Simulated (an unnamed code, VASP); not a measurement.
# NiO in two plane-wave programs

Aim: how closely do two programs agree when they are given the same cell, functional and k mesh? The cell is taken from a series of runs on this material, whose earlier steps may have relaxed, scaled, displaced or heated it; both programs get it as it stands.

Main program and level: unnamed code; plane waves, with VASP 6.6.1 beside it; LDA, DFT+U.

## Step 1: The structure

Symmetry: Fm-3m, No. 225, cubic system. The conventional cell has a = 4.172 Å, b = 4.172 Å, c = 4.172 Å, α = 90.00°, β = 90.00°, γ = 90.00°. Nearest to Ni lie 6 O at 2.09 Å. Nearest to O lie 6 Ni at 2.09 Å. Farther neighbours and most contacts between anions are not listed.

## Step 2: unnamed code: single point, LDA, DFT+U, pair 1

The unnamed code runs on its default PAW (the set named soft_2) files.

With cell and atoms fixed, the geometry can't cause a difference; cores, projectors, grids and the points listed under the comparison can.

Contents of input.yaml:

```yaml
crystal:
  lattice:
    - [0.0, -2.085901641, -2.085901641]
    - [0.0, 2.085901641, -2.085901641]
    - [4.171803282, 0.0, 0.0]
  atoms:
    - { symbol: Ni, position: [0.5, 0.5, 0.5], spin: 2.0 }
    - { symbol: Ni, position: [0.0, 0.0, 0.0], spin: 2.0 }
    - { symbol: O, position: [0.5, 0.5, 0.0] }
    - { symbol: O, position: [0.0, 0.0, 0.5] }
magnetization:
  spin_polarized: true
kpoints:
  mp_grid: { grid: [8, 8, 6] }
hamiltonian:
  xc: lda
  hubbard:
    sites:
      - { species: Ni, l: d, u_eff: 12.0 }
      - { site: 0, l: d, u_eff: 12.0, starting_ns: [{ spin: up, occupation_matrix: ni1_major }, { spin: down, occupation_matrix: ni1_minor }] }
      - { site: 1, l: d, u_eff: 12.0, starting_ns: [{ spin: up, occupation_matrix: ni1_major }, { spin: down, occupation_matrix: ni1_minor }] }
    projectors: ortho-atomic
    occupation_matrices:
      ni1_major:
        matrix:
          - [0.998, 0.0, 0.0, 0.0, 0.0]
          - [0.0, 0.999, 0.0, 0.0, 0.0]
          - [0.0, 0.0, 0.999, 0.0, 0.0]
          - [0.0, 0.0, 0.0, 0.998, 0.0]
          - [0.0, 0.0, 0.0, 0.0, 0.999]
      ni1_minor:
        matrix:
          - [0.098, 0.0, 0.0, 0.0, 0.0]
          - [0.0, 0.998, 0.0, 0.0, 0.0]
          - [0.0, 0.0, 0.998, 0.0, 0.0]
          - [0.0, 0.0, 0.0, 0.098, 0.0]
          - [0.0, 0.0, 0.0, 0.0, 0.998]
scf:
  occupations: { method: fermi_dirac, width: 0.05 }
output:
  eigenvalues: true
```

Started as:

```console
> dft run input.yaml --threads 4 --pin off --max-ram 8192MiB --backend cpu --events-out ev --progress --plain --runs-dir out
```

Numbers of over 12 decimals in the logs are rounded to 6 here.

The program printed:

```text
Engine: dft, aarch64-unknown-linux-gnu
Pseudopotentials: kind: paw
Pseudopotential: Ni, paw, valence charge 18, recommended cutoff 420 eV (normal), Ni.paw
Pseudopotential: O, paw, valence charge 6, recommended cutoff 420 eV (normal), O.paw
Functional definition: SPW92
  exchange = slater_x
  correlation = pw_c
Crystal: 4 atoms, lattice volume = 36.303 Å³
Basis set: ecut = 420 eV, 681 PW (Γ)
Bands: 32, of which v1, the nominal top of the filled ones, is band 24 counted from 1 (23 counted from 0)
Symmetry: 32 space group operations
Space group: Fm-3m (ITA 225), of the structure as read, at distance tolerance 3.3e-5 Å
Magnetic group: BNS 225.116 (UNI 1618), of the structure as read, at distance tolerance 3.3e-5 Å
k-points: 60 of 384
Non-local potential: Ni, projectors of the file, l = 0: 3, l = 1: 2, l = 2: 3, l = 3: 1
Non-local potential: O, projectors of the file, l = 0: 2, l = 1: 2, l = 2: 1
PAW form: soft (Blöchl's): semilocal exchange-correlation on the pseudo side does not see the compensation charge
PAW frozen core: Ni, regenerated for the run's functional, and the local potential with it (the file was generated under x = pbe(κ = 0.804, μ = 0.219515), c = pbe(β = 0.066725))
PAW frozen core: O, regenerated for the run's functional, and the local potential with it (the file was generated under x = pbe(κ = 0.804, μ = 0.219515), c = pbe(β = 0.066725))
PAW one-centre angular grid: Ni, 590 points (default); XC on 64 Gauss nodes
PAW one-centre angular grid: O, 110 points (default); XC on 64 Gauss nodes
Initial density: superposition of atomic densities (chi_scale 0.1, normalization cell, long waves kept (reshape's long-wave potential 0.00 eV rms))
Starting moments: Σ|m| = 4 μB on 2 of 4 sites
Initial wavefunctions: pseudopotential atomic-orbital guess
Functional: x = slater, c = lda
SCF iter   1: F=—  HF=-12650.610311 eV  |F-HF|=—  |Δ(HF+E_count)|=         —  Δρ=1.23e-1 (↑6.80e-2 ↓1.23e-1)  dr2=5.16e0  dr2_m=8.97e-1  M=4.000 μB ∫|m|=4.003 μB  β_m=0.30  ethr=3.10e-3  ⟨swp⟩=5.4  Hψ=13669  notcnv=0  defer=5
preconditioner: auto → none  [insulator: Δε(μ)=1.377 eV  Ē_g=17.085 eV  σ=0.050 eV  W_gap=1.00  n_scr=14 (ndim 8)  ℏωp=34.9 eV  f_vac=0.000  D(μ)=0.00/eV (n_scr^D=0)  ε∞_Penn≈5.2]
SCF iter   2: F=—  HF=-12649.706443 eV  |F-HF|=—  |Δ(HF+E_count)|=   9.04e-1  Δρ=7.62e-2 (↑2.32e-2 ↓7.62e-2)  dr2=5.06e-1  dr2_m=5.25e-1  M=4.000 μB ∫|m|=4.006 μB  β_m=1.00  ethr=3.10e-3  ⟨swp⟩=3.1  Hψ=8588  notcnv=0  defer=316
SCF iter   3: F=—  HF=-12649.720067 eV  |F-HF|=—  |Δ(HF+E_count)|=   1.36e-2  Δρ=2.75e-2 (↑2.75e-2 ↓2.65e-2)  dr2=1.57e-1  dr2_m=1.50e-3  M=4.000 μB ∫|m|=4.010 μB  β_m=1.00  ethr=1.05e-3  ⟨swp⟩=2.2  Hψ=5475  notcnv=0  defer=382
SCF iter   4: F=—  HF=-12649.819056 eV  |F-HF|=—  |Δ(HF+E_count)|=   9.90e-2  Δρ=1.02e-2 (↑1.02e-2 ↓9.78e-3)  dr2=2.10e-2  dr2_m=1.28e-4  M=4.000 μB ∫|m|=4.010 μB  β_m=1.00  ethr=3.27e-4  ⟨swp⟩=2.1  Hψ=5388  notcnv=0  defer=385
SCF iter   5: F=—  HF=-12649.894066 eV  |F-HF|=—  |Δ(HF+E_count)|=   7.50e-2  Δρ=1.78e-3 (↑1.05e-3 ↓1.78e-3)  dr2=2.15e-3  dr2_m=5.48e-5  M=4.000 μB ∫|m|=4.011 μB  β_m=1.00  ethr=4.37e-5  ⟨swp⟩=2.0  Hψ=5760  notcnv=0  defer=385
SCF iter   6: F=—  HF=-12649.930391 eV  |F-HF|=—  |Δ(HF+E_count)|=   3.63e-2  Δρ=6.22e-4 (↑6.22e-4 ↓4.83e-4)  dr2=3.54e-4  dr2_m=2.67e-6  M=4.000 μB ∫|m|=4.010 μB  β_m=0.30  ethr=4.47e-6  ⟨swp⟩=2.0  Hψ=5646  notcnv=0  defer=385
Mixer restart at iter 6: flushing history
spin-set hold released at iteration 6 (site moments contracting): the magnetisation degrees of freedom join the quasi-Newton model from the next iteration; the mixer history was flushed
SCF iter   7: F=—  HF=-12649.948840 eV  |F-HF|=—  |Δ(HF+E_count)|=   1.84e-2  Δρ=4.14e-4 (↑4.14e-4 ↓2.87e-4)  dr2=1.16e-4  dr2_m=3.91e-6  M=4.000 μB ∫|m|=4.010 μB  β_m=0.65  ethr=7.38e-7  ⟨swp⟩=2.1  Hψ=6460  notcnv=0  defer=385
SCF iter   8: F=—  HF=-12649.967154 eV  |F-HF|=—  |Δ(HF+E_count)|=   1.83e-2  Δρ=7.53e-4 (↑6.10e-4 ↓7.53e-4)  dr2=5.21e-4  dr2_m=3.12e-6  M=4.000 μB ∫|m|=4.010 μB  β_m=0.48  ethr=2.42e-7  ⟨swp⟩=2.0  Hψ=6835  notcnv=0  defer=385
SCF iter   9: F=—  HF=-12649.967018 eV  |F-HF|=—  |Δ(HF+E_count)|=   1.36e-4  Δρ=5.74e-5 (↑5.65e-5 ↓5.74e-5)  dr2=3.96e-7  dr2_m=6.87e-7  M=4.000 μB ∫|m|=4.010 μB  β_m=0.63  ethr=2.42e-7  ⟨swp⟩=2.1  Hψ=5785  notcnv=0  defer=384
SCF iter  10: F=—  HF=-12649.967023 eV  |F-HF|=—  |Δ(HF+E_count)|=   4.85e-6  Δρ=4.45e-5 (↑2.88e-5 ↓4.45e-5)  dr2=7.61e-7  dr2_m=1.98e-7  M=4.000 μB ∫|m|=4.010 μB  β_m=0.81  ethr=2.08e-10  ⟨swp⟩=8.0  Hψ=15423  notcnv=0
SCF iter  11: F=—  HF=-12649.967024 eV  |F-HF|=—  |Δ(HF+E_count)|=   1.61e-6  Δρ=3.23e-5 (↑3.23e-5 ↓2.94e-5)  dr2=6.24e-7  dr2_m=2.77e-8  M=4.000 μB ∫|m|=4.010 μB  β_m=0.66  ethr=8.25e-10  ⟨swp⟩=2.0  Hψ=6578  notcnv=0
SCF iter  12: F=-12649.967024 eV  HF=-12649.967024 eV  |F-HF|=8.59e-9  |Δ(HF+E_count)|=   2.71e-7  Δρ=1.03e-5 (↑5.32e-6 ↓1.03e-5)  dr2=1.58e-8  dr2_m=1.69e-8  M=4.000 μB ∫|m|=4.010 μB  ethr=2.08e-10  ⟨swp⟩=2.3  Hψ=13050  notcnv=0
SCF 1 converged in 12 iterations: F = -12649.967024 eV  dr2 = 1.58e-8
  greatest PAW one-centre occupation: 1.003 electrons in one spin orbital (limit 2), on the Ni atom at site 1 (counted from 0), in its partial waves of l = 1
SCF converged after 12 iterations
Magnetization: 4.0000 μB (26.0000 up, 22.0000 down)
Absolute magnetization: 4.0075 μB (∫|ρ↑−ρ↓|, with the PAW one-centre terms)
Spin contamination: 0.0031 ħ² per cell (⟨S²⟩ above its minimum at these occupations)
Per-site moments (μB) at R_I (Å): [(1.790547, 0.860434), (1.790547, 0.860434), (0.123914, 0.860434), (0.123914, 0.860434)]
Free energy (F): -12649.967024 eV
Harris-Foulkes:  -12649.967024 eV  (|F-HF|=8.59e-9)
Internal energy: -12649.967024 eV  (E = F + TS)
E sigma→0 (E₀):  -12649.967024 eV
Fermi energy:    14.593615 eV
--- Per-component energies (eV) ---
  E_band       = -775.867804
  E_kinetic    = 897.479000
  E_local      = -7947.982236  (includes V_loc(G=0)·N_el)
  E_nonlocal   = 1384.078412
  E_hartree    = 3248.758978
  E_xc         = -309.480126
  E_vxc        = -399.330725  (∫ρ·V_xc dr)
  E_hubbard    = 2.264045  (on-site DFT+U / exact-exchange correction)
  E_vhub       = -93.688796  (the Hubbard potential's part of the band-sum identity)
  E_paw        = -3416.555770  (= ΣΔE_a)
  E_vpaw       = -1113.961172  (= ΣTr[D̂ρ^β])
  E_aug_tail   = 0.006409  (compensation charges beyond the density's cutoff)
  E_ewald      = -6509.597821
  E_core_change = 1.062084  (= ΣΔE_core)
  E_smearing   = -0.000000  (= −TS)
  E_closure    = 0.000000  (closes the sum)
  Σ components = -12649.967024   (vs F -12649.967024, Δ=0.00e0)
--- Specified on-site occupations, and those of the state reported ---
  electrons in the specified blocks: 16.3660 specified, 16.3695 found
  site 0 (l=d) ↑: largest change of an orbital's occupation 0.0003; electrons 4.9930 specified, 4.9942 found; spectral distance 0.0006
  site 1 (l=d) ↑: largest change of an orbital's occupation 0.0003; electrons 4.9930 specified, 4.9942 found; spectral distance 0.0006
  site 0 (l=d) ↓: largest change of an orbital's occupation 0.0002; electrons 3.1900 specified, 3.1905 found; spectral distance 0.0003
  site 1 (l=d) ↓: largest change of an orbital's occupation 0.0002; electrons 3.1900 specified, 3.1905 found; spectral distance 0.0003
--- Band table (eV; the first three rows and the last of 120) ---
  k-point 0 ↑: bands = [... 20 lower, 7.5308, 10.4443, 10.4443, 11.9141, 11.9141, 11.9142, 15.7588, 19.7635, ... 4 higher]
  k-point 1 ↑: bands = [... 20 lower, 8.3992, 10.6118, 10.6118, 11.5515, 11.8757, 11.8757, 16.5202, 20.0288, ... 4 higher]
  k-point 2 ↑: bands = [... 20 lower, 9.4997, 10.9327, 11.0100, 11.0100, 11.7289, 11.7289, 18.1099, 20.3553, ... 4 higher]
  k-point 59 ↓: bands = [... 20 lower, 9.9312, 9.9312, 17.9369, 17.9369, 18.2398, 18.2398, 23.0344, 23.0344, ... 4 higher]
Occupation matrices written to <dir>
```

Elapsed: 2.4 s, on 4 threads of Arm Neoverse V2, shared host; peak memory 0.39 GiB.

(Part 1 of 3 ends here.)

[Lines on the potential files, build, host, timing and source positions are cut from VASP's logs without a mark.]

[Logs are printed without paths, hosts, clocks, repeated set-up lines and the standing remarks that a program may print on its own settings, such as how far it seeks lower states.]

[Hosts, paths, dates, database ids (printed as entryN), source tags and the programs' standing remarks are cut or masked in the printed files.]

[VASP runs that did not converge can be left out without a line of their own.]
